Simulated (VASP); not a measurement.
**GW-BSE spectrum of GaSe**

Wanted: the lowest vertical excitons of GaSe and its absorption. The cell has space group P6_3/mmc. The start is a cell from a database of measured crystal structures.

Calculated with VASP 6.6.1; PBE; plane waves and PAW (Ga_d_GW, Se_GW), in the first sound run; inputs show where later runs differ.

Most raw output is cut from this account.

The database entry behind the starting cell differs from later determinations by our own check (a about 0.4 % short), so it need not match the best structure at ambient conditions.

## (1) The starting structure

Symmetry: P6_3/mmc, No. 194, hexagonal system. The conventional cell has a = 3.742 Å, b = 3.742 Å, c = 15.919 Å, α = 90.00°, β = 90.00°, γ = 120.00°. Ga has 1 Ga at 2.32 Å and 3 Se at 2.48 Å nearest. Nearest to Se lie 3 Ga at 2.48 Å. Farther neighbours and most contacts between anions are not listed.

## (2) Ground state

The orbitals come from a self-consistent PBE run with a tight EDIFF and a narrow smearing. KPOINTS_OPT adds the bands along a path, which shows whether the mesh holds the band edges.

Contents of INCAR:

```
SYSTEM = GaSe
PREC = Accurate
ENCUT = 430
EDIFF = 1E-08
NELM = 100
ISMEAR = 0
SIGMA = 0.01
LREAL = .FALSE.
ALGO = Normal
GGA = PE
NBANDS = 47
LORBIT = 11
LWAVE = .TRUE.
LCHARG = .FALSE.
KPAR = 4
```

Contents of POSCAR:

```
GaSe
1.0
    3.7420000000      0.0000000000      0.0000000000
   -1.8710000000      3.2406670610      0.0000000000
    0.0000000000      0.0000000000     15.9190000000
Ga Se
4 4
Direct
    0.3333333333      0.6666666667      0.1770000000
    0.6666666667      0.3333333333      0.6770000000
    0.3333333333      0.6666666667      0.3230000000
    0.6666666667      0.3333333333      0.8230000000
    0.3333333333      0.6666666667      0.6000000000
    0.6666666667      0.3333333333      0.1000000000
    0.3333333333      0.6666666667      0.9000000000
    0.6666666667      0.3333333333      0.4000000000
```

Contents of KPOINTS:

```
Automatic mesh
0
Gamma
6 6 1
0 0 0
```

Contents of KPOINTS_OPT:

```
Line mode
8
Line-mode
Reciprocal
  0.00000000   0.00000000   0.00000000 GAMMA
  0.50000000   0.00000000   0.00000000 M

  0.50000000   0.00000000   0.00000000 M
  0.33333333   0.33333333   0.00000000 K

  0.33333333   0.33333333   0.00000000 K
  0.00000000   0.00000000   0.00000000 GAMMA

  0.00000000   0.00000000   0.00000000 GAMMA
  0.00000000   0.00000000   0.50000000 A

  0.00000000   0.00000000   0.50000000 A
  0.50000000   0.00000000   0.50000000 L

  0.50000000   0.00000000   0.50000000 L
  0.33333333   0.33333333   0.50000000 H

  0.33333333   0.33333333   0.50000000 H
  0.00000000   0.00000000   0.50000000 A

  0.50000000   0.00000000   0.50000000 L
  0.50000000   0.00000000   0.00000000 M

  0.33333333   0.33333333   0.00000000 K
  0.33333333   0.33333333   0.50000000 H
```

The projector-augmented-wave data sets are Ga_d_GW and Se_GW (PBE family, release 64).

Run with:

```sh
> mpirun -np 8 vasp_std
```

Wall time 2.5 min (8 MPI ranks of AMD EPYC 7R43, shared host); peak memory 1.8 GiB.

Numbers from this step:

| Item | Value |
| --- | --- |
| free energy (TOTEN) | -29.96 eV |
| Fermi energy | 3.38 eV |
| pressure | 3.041 GPa |
| least gap on mesh and path | 1.184 eV |
| least direct gap on mesh and path | 1.184 eV |

The highest empty bands on the path are converged less tightly, to about 0.1 eV. The electronic bands at the labelled points (eV, zero at the valence-band top; v1 is the highest filled band, c1 the lowest empty one):

| point | v4 | v3 | v2 | v1 | c1 | c2 | c3 | c4 |
| --- | --- | --- | --- | --- | --- | --- | --- | --- |
| Γ | -1.05 | -0.91 | -0.91 | 0.00 | 1.18 | 2.20 | 2.48 | 2.56 |
| 0.43 of the way | -1.63 | -1.44 | -1.21 | -0.56 | 2.11 | 2.59 | 2.62 | 2.67 |
| M | -2.31 | -2.14 | -2.09 | -1.92 | 1.24 | 1.29 | 1.91 | 2.08 |
| 0.43 of the way | -2.53 | -2.52 | -2.00 | -1.92 | 1.88 | 1.93 | 2.04 | 2.74 |
| K | -2.32 | -2.32 | -2.16 | -2.16 | 1.34 | 1.94 | 2.84 | 2.84 |
| 0.57 of the way | -2.02 | -1.87 | -1.15 | -0.71 | 2.58 | 2.92 | 2.95 | 3.06 |
| Γ | -1.05 | -0.91 | -0.91 | 0.00 | 1.18 | 2.20 | 2.48 | 2.56 |
| 0.57 of the way | -1.00 | -0.93 | -0.93 | -0.38 | 1.48 | 2.07 | 2.49 | 2.54 |
| A | -0.96 | -0.96 | -0.87 | -0.87 | 1.82 | 1.82 | 2.52 | 2.52 |
| 0.43 of the way | -1.50 | -1.50 | -0.78 | -0.78 | 2.25 | 2.25 | 2.71 | 2.71 |
| L | -2.21 | -2.21 | -2.17 | -2.17 | 1.51 | 1.51 | 1.73 | 1.73 |
| 0.43 of the way | -2.35 | -2.35 | -2.06 | -2.06 | 1.95 | 1.95 | 2.30 | 2.30 |
| H | -2.71 | -2.71 | -1.91 | -1.91 | 1.60 | 1.60 | 2.64 | 2.64 |
| 0.43 of the way | -2.50 | -2.50 | -1.21 | -1.21 | 2.57 | 2.57 | 2.96 | 2.96 |
| A | -0.96 | -0.96 | -0.87 | -0.87 | 1.82 | 1.82 | 2.52 | 2.52 |
| jump to L | -2.21 | -2.21 | -2.17 | -2.17 | 1.51 | 1.51 | 1.73 | 1.73 |
| 0.43 of the way | -2.25 | -2.24 | -2.12 | -2.02 | 1.31 | 1.48 | 1.75 | 1.95 |
| M | -2.31 | -2.14 | -2.09 | -1.92 | 1.24 | 1.29 | 1.91 | 2.08 |
| jump to K | -2.32 | -2.32 | -2.16 | -2.16 | 1.34 | 1.94 | 2.84 | 2.84 |
| 0.43 of the way | -2.49 | -2.49 | -2.02 | -2.02 | 1.39 | 1.85 | 2.75 | 2.75 |
| H | -2.71 | -2.71 | -1.91 | -1.91 | 1.60 | 1.60 | 2.64 | 2.64 |

Of the projections kept (Ga, Se), the largest for each band there; the rest of the weight can lie on other orbitals:

| point | v4 | v3 | v2 | v1 | c1 | c2 | c3 | c4 |
| --- | --- | --- | --- | --- | --- | --- | --- | --- |
| Γ | Se 0.86 | Se 0.86 | Se 0.86 | Se 0.70 | Ga 0.51 | Se 0.58 | Ga 0.63 | Ga 0.68 |
| M | Se 0.79 | Se 0.82 | Se 0.78 | Se 0.51 | Ga 0.65 | Se 0.52 | Ga 0.50 | Ga 0.57 |
| K | Ga 0.56 | Ga 0.56 | Se 0.85 | Se 0.85 | Ga 0.58 | Se 0.51 | Ga 0.60 | Ga 0.60 |
| Γ | Se 0.86 | Se 0.86 | Se 0.86 | Se 0.70 | Ga 0.51 | Se 0.58 | Ga 0.63 | Ga 0.68 |
| A | Se 0.85 | Se 0.85 | Se 0.65 | Se 0.65 | Se 0.54 | Se 0.54 | Ga 0.64 | Ga 0.64 |
| L | Se 0.53 | Se 0.53 | Se 0.78 | Se 0.78 | Ga 0.57 | Ga 0.57 | Ga 0.55 | Ga 0.55 |

The cell has a gap of 1.18 eV on mesh and path and a pressure of +3.0 GPa, which holds the misfit of the given cell and coordinates with this functional, and any error of cutoff, mesh and data sets. Spin-orbit coupling is left out, which can shift or reorder these edges. Forces of up to 1.2 eV/Å remain in these settings.

## (3) Empty bands

The next step needs empty bands that the ground-state run didn't converge, so the Hamiltonian is diagonalised exactly for NBANDS bands, in a single step. LOPTICS writes the k-derivatives of the orbitals (WAVEDER), which give the long-wavelength limit of the screening.

Contents of INCAR:

```
SYSTEM = GaSe
PREC = Accurate
ENCUT = 430
ISMEAR = 0
SIGMA = 0.01
LREAL = .FALSE.
GGA = PE
NBANDS = 440
ALGO = Exact
NELM = 1
LWAVE = .TRUE.
LCHARG = .FALSE.
LOPTICS = .TRUE.
NEDOS = 1000
CSHIFT = 0.1
```

POSCAR is that of step 2.

KPOINTS is that of step 2.

Run with:

```sh
> mpirun -np 8 vasp_std
```

Run time: 4.7 min. Hardware: 8 MPI ranks; peak memory 4.1 GiB.

The gap is read on the k-mesh alone, so it is an upper bound where the band edges lie off the mesh.

A gap read on the k-mesh alone can miss the band edges.

Numbers from this step:

```yaml
gap_on_the_k_mesh: 1.184 eV
least_direct_gap_on_the_k_mesh: 1.184 eV
```

WAVECAR now holds 440 bands for 76 electrons. Its independent-particle dielectric tensor has xx, yy, zz = 10.0, 10.0, 11.2 on this mesh, which isn't tested for convergence in mesh or bands and lacks local fields.

## (4) G0W0

This step: G0W0 on PBE; plane waves and PAW (Ga_d_GW, Se_GW) (VASP 6.6.1).

G0W0 keeps orbitals and screening fixed and shifts each of the lowest NBANDSGW levels once. LWAVE keeps the quasiparticle levels in WAVECAR, and the W files hold the screened interaction for the next step.

Contents of INCAR:

```
SYSTEM = GaSe
PREC = Accurate
ENCUT = 430
ISMEAR = 0
SIGMA = 0.01
LREAL = .FALSE.
GGA = PE
NBANDS = 440
ALGO = EVGW0
NELMGW = 1
ENCUTGW = 100
NOMEGA = 48
PRECFOCK = Fast
NBANDSGW = 48
LWAVE = .TRUE.
LCHARG = .FALSE.
```

POSCAR is that of step 3.

KPOINTS is that of step 3.

Run with:

```sh
> mpirun -np 8 vasp_std
```

It took 15 min on 8 MPI ranks; peak memory 3.9 GiB; 2 h of CPU time.

This step gave:

- quasiparticle gap on the mesh: 1.887 eV
- smallest direct quasiparticle gap on the mesh: 2.216 eV
- gap of the starting orbitals on the mesh: 1.184 eV

GW takes the gap from 1.184 to 1.887 eV. The band edges change places after GW: the least gap now runs from band 38 at Γ to band 39 at (0.333, 0.333, 0), while the states that bound the starting gap (band 38 at Γ, band 39 at Γ) lie 2.216 eV apart. Spin-orbit coupling is left out. The value holds for 440 bands, ENCUTGW = 100 eV and this mesh, and isn't shown to be converged in them.

## (5) BSE, Tamm-Dancoff

This step: BSE on G0W0 on PBE; plane waves and PAW (Ga_d_GW, Se_GW) (VASP 6.6.1).

The Bethe-Salpeter equation adds the screened attraction of electron and hole to the quasiparticle pairs; ANTIRES = 0 leaves out the coupling to antiresonant pairs.

Contents of INCAR:

```
SYSTEM = GaSe
PREC = Accurate
ENCUT = 430
ISMEAR = 0
SIGMA = 0.01
LREAL = .FALSE.
GGA = PE
NBANDS = 440
ALGO = BSE
NBANDSO = 5
NBANDSV = 4
OMEGAMAX = 25
NEDOS = 1000
CSHIFT = 0.1
PRECFOCK = Fast
LWAVE = .FALSE.
LCHARG = .FALSE.
ENCUTGW = 100
ANTIRES = 0
```

POSCAR is that of step 4.

KPOINTS is that of step 4.

Run with:

```sh
> mpirun -np 8 vasp_std
```

Run time: 9.4 s. Hardware: 8 MPI ranks; peak memory 3.2 GiB.

This step gave:

```yaml
lowest_excitation: 1.981 eV
```

The imaginary dielectric function has structure finer than the step of the table below, so its rows give means over 1 eV, whole bins alone (the curve runs from 0 to 25 eV). Peaks (eV: height): xx 2.9: 9.76, 4.2: 14.5, 4.6: 17.3, 4.9: 15.1, 5.7: 4.46; yy 2.9: 9.76, 4.2: 14.6, 4.6: 17.6, 4.9: 15.3, 5.7: 4.44; zz 2.0: 12.1, 3.9: 13.9, 4.8: 9.87, 6.6: 14.8, 7.1: 16.7.

From 5 filled and 4 empty bands alone, without any pair above OMEGAMAX = 25 eV, so strength is missing wherever others contribute; lines are broadened by CSHIFT, which also makes the tail under the first line. The imaginary dielectric function by photon energy; means over each step:

| photon energy (eV) | xx | yy | zz |
| --- | --- | --- | --- |
| 1 | 0.0610 | 0.0614 | 0.193 |
| 2 | 0.293 | 0.294 | 3.53 |
| 3 | 3.83 | 3.84 | 0.797 |
| 4 | 8.75 | 8.82 | 7.08 |
| 5 | 9.95 | 10.1 | 7.75 |
| 6 | 1.91 | 1.90 | 2.87 |
| 7 | 0.335 | 0.336 | 7.83 |
| 8 | 0.0711 | 0.0716 | 0.458 |
| 9 | 0.0382 | 0.0385 | 0.106 |
| 10 | 0.0238 | 0.0240 | 0.0511 |
| 11 | 0.0162 | 0.0163 | 0.0305 |
| 12 | 0.0116 | 0.0117 | 0.0203 |
| 13 | 0.00863 | 0.00868 | 0.0144 |
| 14 | 0.00663 | 0.00666 | 0.0107 |
| 15 | 0.00520 | 0.00526 | 0.00819 |
| 16 | 0.00418 | 0.00422 | 0.00646 |
| 17 | 0.00340 | 0.00344 | 0.00518 |
| 18 | 0.00282 | 0.00285 | 0.00425 |
| 19 | 0.00236 | 0.00238 | 0.00352 |
| 20 | 0.00201 | 0.00202 | 0.00296 |
| 21 | 0.00172 | 0.00173 | 0.00250 |
| 22 | 0.00148 | 0.00149 | 0.00215 |
| 23 | 0.00128 | 0.00130 | 0.00185 |
| 24 | 0.00112 | 0.00114 | 0.00161 |

Some of the lowest 40 states alone, with states under 2.5 meV apart joined, scaled to the strongest line shown. Lines of the exciton spectrum (strongest = 100):

| position (eV) | lines merged | oscillator strength |
| --- | --- | --- |
| 1.981 | 1 | 68 |
| 2.879 | 2 | 100 |
| 2.994 | 1 | 0.0 |
| 3.034 | 2 | 0.0 |
| 3.168 | 1 | 0.0 |
| 3.252 | 2 | 33 |
| 3.265 | 3 | 0.0 |
| 3.272 | 1 | 0.0 |
| 3.283 | 1 | 0.0 |
| 3.340 | 2 | 0.0 |
| 3.369 | 2 | 1.1 |
| 3.372 | 1 | 0.0 |
| 3.418 | 2 | 0.0 |
| 3.422 | 1 | 0.0 |
| 3.426 | 3 | 2.9 |
| 3.549 | 1 | 0.0 |
| 3.599 | 2 | 0.0 |
| 3.608 | 1 | 23 |
| 3.640 | 2 | 0.0 |
| 3.659 | 1 | 0.0 |

The lowest excitation lies at 1.981 eV, -235 meV against the direct gap of these orbitals, a distance that this coarse mesh makes far too large. Peak heights aren't converged with the mesh, least of all at the onset.

## (6) Without the electron-hole attraction

This step: BSE on G0W0 on PBE, without the electron-hole attraction; plane waves and PAW (Ga_d_GW, Se_GW) (VASP 6.6.1).

LADDER = .FALSE. removes the attraction and keeps the local fields, which shows what the attraction does.

INCAR: that of step 5 with these lines changed.

```diff
@@ -19 +19,2 @@
 ANTIRES = 0
+LADDER = .FALSE.
```

POSCAR is that of step 5.

KPOINTS is that of step 5.

Run with:

```sh
> mpirun -np 8 vasp_std
```

It took 7.2 s on 8 MPI ranks; peak memory 2.3 GiB; 51 s of CPU time.

Numbers from this step:

```yaml
lowest_excitation: 2.229 eV
```

The imaginary dielectric function has structure finer than the step of the table below, so its rows give means over 1 eV, whole bins alone (the curve runs from 0 to 25 eV). Peaks (eV: height): xx 3.1: 7.47, 4.4: 10.2, 5.3: 22.3, 6.1: 5.97; yy 3.1: 7.47, 4.4: 10.1, 5.3: 22.8, 6.1: 6.01; zz 2.3: 10.7, 4.3: 9.89, 5.8: 8.65, 7.0: 8.33, 7.8: 31.6.

From 5 filled and 4 empty bands alone, without any pair above OMEGAMAX = 25 eV, so strength is missing wherever others contribute; lines are broadened by CSHIFT, which also makes the tail under the first line. Table of imaginary dielectric function by photon energy; means over each step:

| photon energy (eV) | xx | yy | zz |
| --- | --- | --- | --- |
| 1 | 0.0391 | 0.0393 | 0.100 |
| 2 | 0.140 | 0.141 | 3.01 |
| 3 | 2.39 | 2.39 | 0.529 |
| 4 | 3.74 | 3.74 | 4.32 |
| 5 | 13.0 | 13.2 | 6.11 |
| 6 | 4.36 | 4.39 | 4.05 |
| 7 | 1.36 | 1.37 | 3.42 |
| 8 | 0.130 | 0.131 | 8.72 |
| 9 | 0.0570 | 0.0575 | 0.294 |
| 10 | 0.0328 | 0.0331 | 0.0941 |
| 11 | 0.0212 | 0.0214 | 0.0481 |
| 12 | 0.0147 | 0.0149 | 0.0294 |
| 13 | 0.0108 | 0.0109 | 0.0198 |
| 14 | 0.00815 | 0.00823 | 0.0142 |
| 15 | 0.00635 | 0.00640 | 0.0106 |
| 16 | 0.00505 | 0.00509 | 0.00822 |
| 17 | 0.00408 | 0.00413 | 0.00650 |
| 18 | 0.00337 | 0.00340 | 0.00527 |
| 19 | 0.00280 | 0.00283 | 0.00433 |
| 20 | 0.00236 | 0.00239 | 0.00361 |
| 21 | 0.00202 | 0.00203 | 0.00305 |

The lowest excitation lies at 2.229 eV, +248 meV against the Tamm-Dancoff singlet. Peak heights aren't converged with the mesh, least of all at the onset.

## (7) Independent quasiparticles

This step: BSE on G0W0 on PBE, independent quasiparticles; plane waves and PAW (Ga_d_GW, Se_GW) (VASP 6.6.1).

With LADDER and LHARTREE off the pairs don't interact at all, so the lowest line must equal the direct gap.

INCAR: that of step 6 with these lines changed.

```diff
@@ -20 +20,2 @@
 LADDER = .FALSE.
+LHARTREE = .FALSE.
```

POSCAR is that of step 6.

KPOINTS is that of step 6.

Run with:

```sh
> mpirun -np 8 vasp_std
```

The job ended after 5 s (8 MPI ranks; peak memory 2.3 GiB).

This step gave:

* lowest excitation: 2.216 eV

The imaginary dielectric function has structure finer than the step of the table below, so its rows give means over 0.5 eV, whole bins alone (the curve runs from 0 to 25 eV). Peaks (eV: height): xx 3.13: 7.80, 4.43: 11.6, 5.26: 22.3; yy 3.13: 7.80, 4.43: 11.7, 5.26: 22.6; zz 2.25: 11.8, 3.88: 12.1, 4.18: 18.4, 4.93: 21.3, 6.31: 6.17.

From 5 filled and 4 empty bands alone, without any pair above OMEGAMAX = 25 eV, so strength is missing wherever others contribute; lines are broadened by CSHIFT, which also makes the tail under the first line. Imaginary dielectric function against photon energy; means over each step:

| photon energy (eV) | xx | yy | zz |
| --- | --- | --- | --- |
| 0.5 | 0.0182 | 0.0183 | 0.0455 |
| 1.0 | 0.0403 | 0.0405 | 0.119 |
| 1.5 | 0.0729 | 0.0733 | 0.345 |
| 2.0 | 0.136 | 0.137 | 4.47 |
| 2.5 | 0.348 | 0.349 | 3.05 |
| 3.0 | 3.53 | 3.54 | 0.642 |
| 3.5 | 2.33 | 2.33 | 1.96 |
| 4.0 | 2.96 | 2.96 | 11.9 |
| 4.5 | 9.30 | 9.33 | 10.1 |
| 5.0 | 15.4 | 15.7 | 16.2 |
| 5.5 | 9.47 | 9.55 | 5.54 |
| 6.0 | 3.90 | 3.90 | 2.29 |
| 6.5 | 1.72 | 1.73 | 2.86 |
| 7.0 | 0.887 | 0.888 | 0.930 |
| 7.5 | 0.185 | 0.187 | 0.547 |
| 8.0 | 0.104 | 0.105 | 0.129 |
| 8.5 | 0.0697 | 0.0703 | 0.0787 |
| 9.0 | 0.0505 | 0.0509 | 0.0555 |
| 9.5 | 0.0383 | 0.0386 | 0.0418 |
| 10.0 | 0.0300 | 0.0303 | 0.0327 |
| 10.5 | 0.0241 | 0.0244 | 0.0263 |
| 11.0 | 0.0198 | 0.0199 | 0.0215 |
| 11.5 | 0.0165 | 0.0166 | 0.0180 |
| 12.0 | 0.0139 | 0.0140 | 0.0152 |
| 12.5 | 0.0118 | 0.0120 | 0.0130 |
| 13.0 | 0.0102 | 0.0103 | 0.0112 |
| 13.5 | 0.00886 | 0.00892 | 0.00975 |
| 14.0 | 0.00776 | 0.00784 | 0.00854 |
| 14.5 | 0.00683 | 0.00691 | 0.00753 |
| 15.0 | 0.00606 | 0.00612 | 0.00665 |
| 15.5 | 0.00539 | 0.00544 | 0.00596 |
| 16.0 | 0.00483 | 0.00488 | 0.00534 |
| 16.5 | 0.00435 | 0.00438 | 0.00479 |
| 17.0 | 0.00395 | 0.00395 | 0.00435 |
| 17.5 | 0.00356 | 0.00358 | 0.00395 |
| 18.0 | 0.00324 | 0.00327 | 0.00358 |
| 18.5 | 0.00295 | 0.00299 | 0.00327 |
| 19.0 | 0.00270 | 0.00272 | 0.00299 |
| 19.5 | 0.00248 | 0.00250 | 0.00274 |
| 20.0 | 0.00228 | 0.00230 | 0.00253 |
| 20.5 | 0.00210 | 0.00214 | 0.00234 |
| 21.0 | 0.00195 | 0.00196 | 0.00216 |
| 21.5 | 0.00180 | 0.00182 | 0.00200 |

The lowest excitation lies at 2.216 eV, +235 meV against the Tamm-Dancoff singlet. Peak heights aren't converged with the mesh, least of all at the onset.

## (8) Summary

This step: BSE on G0W0 on PBE; plane waves and PAW (VASP 6.6.1).

No new run; the numbers come from the runs before.

Cost is wall time times ranks on a shared host, for this step alone, without the steps before it. Excitations by level:

| level | first excitation (eV) | cost (core minutes) |
| --- | --- | --- |
| BSE, Tamm-Dancoff | 1.981 | 1.25 |
| without the electron-hole attraction | 2.229 | 0.96 |
| independent quasiparticles | 2.216 | 0.67 |

## (9) Outcome

* BSE, Tamm-Dancoff: lowest vertical excitation 1.981 eV; direct gap 2.216 eV
* without the electron-hole attraction: lowest vertical excitation 2.229 eV; direct gap 2.216 eV
* independent quasiparticles: lowest vertical excitation 2.216 eV; direct gap 2.216 eV

**Reading.** The Bethe-Salpeter equation puts the lowest vertical singlet excitation at 1.981 eV, 0.23 eV below the direct gap of 2.216 eV; the states within 10 meV of it carry 68 % of the strength of the strongest such group among the lowest 40 states. The attraction moves the centre of weight of eps2 xx over the computed range by -0.62 eV against the run without the attraction, a shift that holds the same mesh error. The binding energy was not obtained: in a well-screened crystal the exciton spreads over many cells, and on this mesh its distance from the gap is set by the mesh and is far too large. On such a mesh the heights of single peaks aren't converged either. Bands, response cutoff and mesh of the GW step weren't tested in this session. Only vertical pairs enter; the least gap on the mesh is indirect, 1.887 eV, and its phonon-assisted absorption is absent. Only the bands set by NBANDSO and NBANDSV form pairs, and any pair above OMEGAMAX = 25 eV is dropped, so the spectrum is that of this window; the window can cut degenerate bands, and the ratio of directions in the curves is that of the window, not of the crystal. Spin-orbit coupling is left out; with Ga and Se in the cell it can split or shift band edges, by an amount that depends on which atoms form them and isn't tested here. The given cell is kept, although it stands at +3.0 GPa at PBE and ENCUT = 430 eV, which holds the mismatch of the given cell with this functional and any basis-set error. The atoms weren't relaxed and carry forces of up to 1.2 eV/Å at PBE in the first static run, so the numbers belong to the given coordinates, and a relaxation would change them. Not tabulated here, as repeats of values shown or as unfit to read for their mesh, reference level or band range: eps2 curves (empty bands); eps1 curves and static values (BSE, empty bands, independent quasiparticles, without the electron-hole attraction); exciton binding energies (BSE); line lists of runs without attraction (independent quasiparticles, without the electron-hole attraction).

[Lines on the potential files, build, host, timing and source positions are cut from VASP's logs without a mark.]

[Logs are printed without paths, hosts, clocks, repeated set-up lines and the standing remarks that a program may print on its own settings, such as how far it seeks lower states.]

[Hosts, paths, dates, database ids (printed as entryN), source tags and the programs' standing remarks are cut or masked in the printed files.]

[Pressures printed for these runs are not shown converged in the cutoff: they can be off by several GPa and have the wrong sign.]

[In band tables of VASP the shares of atoms and orbitals are scaled to a sum of 1 inside the atoms' spheres.]
